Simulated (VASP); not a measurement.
# BaSn5: structure and properties in VASP, part 2 of 2

How well does PBEsol reproduce what experiment finds for BaSn5? The cell is relaxed first, and properties follow on it. The start is a computed cell from the Materials Project.

VASP 6.6.1, plane waves and PAW; the level of theory is named at each step.

Still holding for the runs below: The k-mesh is coarse for a metal.

So far. Step 6 (Total and projected DOS (PBEsol)): The finer mesh and the other smearing move the Fermi level by +0.08 eV from the 6×6×4 run, one measure of the sampling error in the zero of the bands above. Of the states within 0.3 eV of the Fermi level, the largest shares in the PAW spheres are Sn p 36 % and Sn s 8 %. The rest lies in smaller channels or between the spheres. The relaxed cell has a = 5.361, c = 7.060 Å (conventional setting).

## 8. Bands along the symmetry lines (PBEsol + SOC)

This step: PBEsol, spin-orbit coupling; plane waves and PAW (Ba_sv, Sn_d) (VASP 6.6.1).

Levels along the symmetry lines show where the bands peak and cross; KPOINTS_OPT computes them in the converged potential. Spin-orbit coupling needs spinors and the noncollinear program, where each band holds one electron.

INCAR

```
SYSTEM = BaSn5
PREC = Accurate
ENCUT = 400
EDIFF = 1E-06
NELM = 100
ISMEAR = 1
SIGMA = 0.2
LREAL = .FALSE.
ALGO = Normal
GGA = PS
LNONCOLLINEAR = .TRUE.
MAGMOM = 0 0 0 0 0 0 0 0 0 0 0 0 0 0 0 0 0 0
NBANDS = 98
GGA_COMPAT = .FALSE.
LASPH = .TRUE.
LSORBIT = .TRUE.
LORBIT = 11
LWAVE = .FALSE.
LCHARG = .FALSE.
KPAR = 4
```

POSCAR

```
BaSn5
1.0
    5.3605426925      0.0000000000      0.0000000000
   -2.6802713462      4.6423661498      0.0000000000
    0.0000000000      0.0000000000      7.0599837951
Ba Sn
1 5
Direct
    0.0000000000      0.0000000000      0.5000000000
    0.6666666700      0.3333333300      0.7927131613
    0.0000000000      0.0000000000      0.0000000000
    0.6666666700      0.3333333300      0.2072868387
    0.3333333300      0.6666666700      0.2072868387
    0.3333333300      0.6666666700      0.7927131613
```

KPOINTS

```
Automatic mesh
0
Gamma
5 5 3
0 0 0
```

KPOINTS_OPT

```
Line mode
16
Line-mode
Reciprocal
  0.00000000   0.00000000   0.00000000 GAMMA
  0.50000000   0.00000000   0.00000000 M

  0.50000000   0.00000000   0.00000000 M
  0.33333333   0.33333333   0.00000000 K

  0.33333333   0.33333333   0.00000000 K
  0.00000000   0.00000000   0.00000000 GAMMA

  0.00000000   0.00000000   0.00000000 GAMMA
  0.00000000   0.00000000   0.50000000 A

  0.00000000   0.00000000   0.50000000 A
  0.50000000   0.00000000   0.50000000 L

  0.50000000   0.00000000   0.50000000 L
  0.33333333   0.33333333   0.50000000 H

  0.33333333   0.33333333   0.50000000 H
  0.00000000   0.00000000   0.50000000 A

  0.50000000   0.00000000   0.50000000 L
  0.50000000   0.00000000   0.00000000 M

  0.33333333   0.33333333   0.00000000 K
  0.33333333   0.33333333   0.50000000 H
```

Potentials, in the order of the species: Ba_sv and Sn_d (PBE family, release 64).

Started as:

```sh
> mpirun -np 4 vasp_ncl
```

It took 9.8 min on 4 MPI ranks of Intel Xeon 6975P-C (Granite Rapids), shared host; peak memory 2.5 GiB.

LASPH is switched on together with spin-orbit coupling, so the change from the scalar run holds both.

This step gave:

* SCF cycles: 14
* bands: 98
* irreducible k-points: 10
* free energy (TOTEN): -25.87 eV
* energy at zero smearing: -25.87 eV
* Fermi energy: 6.942 eV
* pressure: -0.1074 GPa

On-site spin-orbit energy by atom:

```tsv
atom	on-site spin-orbit energy (eV)
Ba1	-0.400
Sn2	-0.115
Sn3	-0.111
Sn4	-0.115
Sn5	-0.115
Sn6	-0.115
```

Electronic bands along the path, in eV, zero at the Fermi level; # counts the bands kept:

```tsv
point	#21	#22	#23	#24	#25	#26	#27	#28
Γ	-1.16	-1.16	-0.74	-0.74	0.02	0.02	0.26	0.26
0.47 of the way	-1.01	-1.01	-0.53	-0.53	0.77	0.77	1.05	1.05
M	0.32	0.32	1.59	1.59	1.91	1.91	1.95	1.95
0.53 of the way	-0.03	-0.03	0.46	0.46	2.47	2.47	2.65	2.65
K	-0.60	-0.60	1.45	1.45	1.60	1.60	2.06	2.06
0.47 of the way	-0.09	-0.09	0.56	0.56	1.14	1.14	1.31	1.31
Γ	-1.16	-1.16	-0.74	-0.74	0.02	0.02	0.26	0.26
0.47 of the way	-1.46	-1.46	-1.13	-1.13	-0.53	-0.53	0.67	0.67
A	-1.75	-1.75	-1.70	-1.70	-1.64	-1.64	0.82	0.82
0.53 of the way	-0.41	-0.41	0.14	0.14	0.62	0.62	1.08	1.08
L	0.77	0.77	1.00	1.00	1.31	1.31	1.44	1.44
0.47 of the way	0.20	0.20	0.55	0.55	0.71	0.71	1.39	1.39
H	-0.78	-0.78	0.41	0.41	0.49	0.49	0.53	0.53
0.47 of the way	0.05	0.05	0.27	0.27	0.59	0.59	1.52	1.52
A	-1.75	-1.75	-1.70	-1.70	-1.64	-1.64	0.82	0.82
jump to L	0.77	0.77	1.00	1.00	1.31	1.31	1.44	1.44
0.47 of the way	0.73	0.73	1.43	1.43	1.80	1.80	2.00	2.00
M	0.32	0.32	1.59	1.59	1.91	1.91	1.95	1.95
jump to K	-0.60	-0.60	1.45	1.45	1.60	1.60	2.06	2.06
0.53 of the way	-0.72	-0.72	1.02	1.02	1.32	1.32	1.50	1.50
H	-0.78	-0.78	0.41	0.41	0.49	0.49	0.53	0.53
```

Of the projections kept (Ba, Sn), the largest for each band there; the rest of the weight can lie on other orbitals:

```tsv
point	#21	#22	#23	#24	#25	#26	#27	#28
Γ	Sn 1.00	Sn 1.00	Sn 1.00	Sn 1.00	Sn 1.00	Sn 1.00	Sn 0.56	Sn 0.56
M	Sn 0.89	Sn 0.89	Sn 0.99	Sn 0.99	Sn 0.98	Sn 0.98	Sn 0.53	Sn 0.53
K	Sn 0.97	Sn 0.97	Sn 0.76	Sn 0.76	Sn 0.70	Sn 0.70	Sn 0.98	Sn 0.98
Γ	Sn 1.00	Sn 1.00	Sn 1.00	Sn 1.00	Sn 1.00	Sn 1.00	Sn 0.56	Sn 0.56
A	Sn 0.74	Sn 0.74	Sn 0.95	Sn 0.95	Sn 0.85	Sn 0.85	Sn 0.81	Sn 0.81
L	Sn 0.93	Sn 0.93	Sn 0.73	Sn 0.73	Sn 1.00	Sn 1.00	Sn 0.91	Sn 0.91
```

Force by atom:

```tsv
atom	x (eV/Å)	y (eV/Å)	z (eV/Å)	size
Ba1	0.000	0.000	0.000	0.000
Sn2	0.000	0.000	-0.348	0.348
Sn3	0.000	0.000	0.000	0.000
Sn4	0.000	0.000	0.348	0.348
Sn5	0.000	0.000	0.348	0.348
Sn6	0.000	0.000	-0.348	0.348
```

There is no gap at this level.

## 9. Total energy, forces and stress (PBEsol), changed input

This step: PBEsol; plane waves and PAW (Ba_sv, Sn_d) (VASP 6.6.1).

A single point gives energy, forces and stress at these settings. Some settings are moved from the usual, to see what they do.

INCAR

```
SYSTEM = BaSn5
PREC = Accurate
ENCUT = 400
EDIFF = 1E-06
NELM = 100
ISMEAR = 1
SIGMA = 0.2
LREAL = .FALSE.
ALGO = Normal
GGA = PS
NBANDS = 49
LORBIT = 11
LWAVE = .FALSE.
LCHARG = .FALSE.
KPAR = 4
ISIF = 2
```

POSCAR is that of step 8.

KPOINTS

```
Automatic mesh
0
Monkhorst-Pack
6 6 4
0 0 0
```

Started as:

```sh
> mpirun -np 4 vasp_std
```

Elapsed: 16 s, on 4 MPI ranks; peak memory 1.2 GiB.

Numbers from this step:

```yaml
scf_cycles: 12
bands: 49
irreducible_k_points: 24
free_energy_toten: -25.47 eV
energy_at_zero_smearing: -25.47 eV
fermi_energy: 6.887 eV
pressure: -0.06246 GPa
```

Force by atom:

```tsv
atom	x (eV/Å)	y (eV/Å)	z (eV/Å)	size
Ba1	0.000	0.000	0.000	0.000
Sn2	0.000	0.000	-0.177	0.177
Sn3	0.000	0.000	0.000	0.000
Sn4	0.000	0.000	0.177	0.177
Sn5	0.000	0.000	0.177	0.177
Sn6	0.000	0.000	-0.177	0.177
```

Against the sound run “Single point with fields (PBEsol)”, the energy at zero smearing moves by +6.0 meV an atom, the pressure by -0.06 GPa and the Fermi level by +0.12 eV.

## 10. Results

| Property | Result |
| --- | --- |
| relaxed volume | 29.28 Å³/atom |
| relaxed conventional cell a, b, c | 5.361, 5.361, 7.060 Å; angles 90.0, 90.0, 120.0° |
| space group after relaxing, within 0.02 Å | P6/mmm (No. 191) |
| band gap | none, a metal |
| DOS at the Fermi level | 2.34 states/eV/cell |
| highest zone-centre mode | 146 cm⁻¹ |
| band gap (PBEsol + SOC) | none, a metal |

With PBEsol, BaSn5 relaxes to 29.28 Å³/atom in space group P6/mmm (held by the symmetry of the run) and comes out as a metal. Bands along the symmetry lines (PBEsol): Of the bands kept, 3 cross the Fermi level on this path. Zone-centre phonons (PBEsol): The highest mode in this list at Γ, 145.6 cm⁻¹, is mostly motion of Sn (100 % of the kinetic energy). Bands along the symmetry lines (PBEsol + SOC): Of the bands kept, 6 cross the Fermi level on this path (spinor bands, one electron each). LASPH was switched on together with spin-orbit coupling, so shifts put down to the coupling hold both changes. The k-sampling is coarse for a metal, so the Fermi level, pressures and the shape of the cell carry errors. Modes at Γ alone can't show that the crystal is stable at other wave vectors. No search among competing phases was made, and a listed structure need not be the one stable at ambient conditions. All values are for a static lattice at zero temperature.

Calculation against experiment:

| quantity | measured | PBEsol |
| --- | --- | --- |
| lattice constant a (Å) | 5.368 | 5.361 (-0.1 %) |
| lattice constant c (Å) | 7.097 | 7.060 (-0.5 %) |

Measured values from arxiv:1201.5861 (2012).

Verdict: The lattice constant a is off by -0.1 %: good agreement. The lattice constant c is off by -0.5 %: good agreement. The grades are ours: good and fair within 0.7 and 1.5 % for the lattice constant a and 0.8 and 2 % for the lattice constant c. For lattice constants the calculation has a static lattice, without zero-point motion or thermal expansion (measured at up to 300 K).

[Lines on the potential files, build, host, timing and source positions are cut from VASP's logs without a mark.]

[Logs are printed without paths, hosts, clocks, repeated set-up lines and the standing remarks that a program may print on its own settings, such as how far it seeks lower states.]

[Hosts, paths, dates, database ids (printed as entryN), source tags and the programs' standing remarks are cut or masked in the printed files.]

[A measured line is paired with the nearest computed mode of its activity, which favours agreement.]

[In band tables of VASP the shares of atoms and orbitals are scaled to a sum of 1 inside the atoms' spheres.]
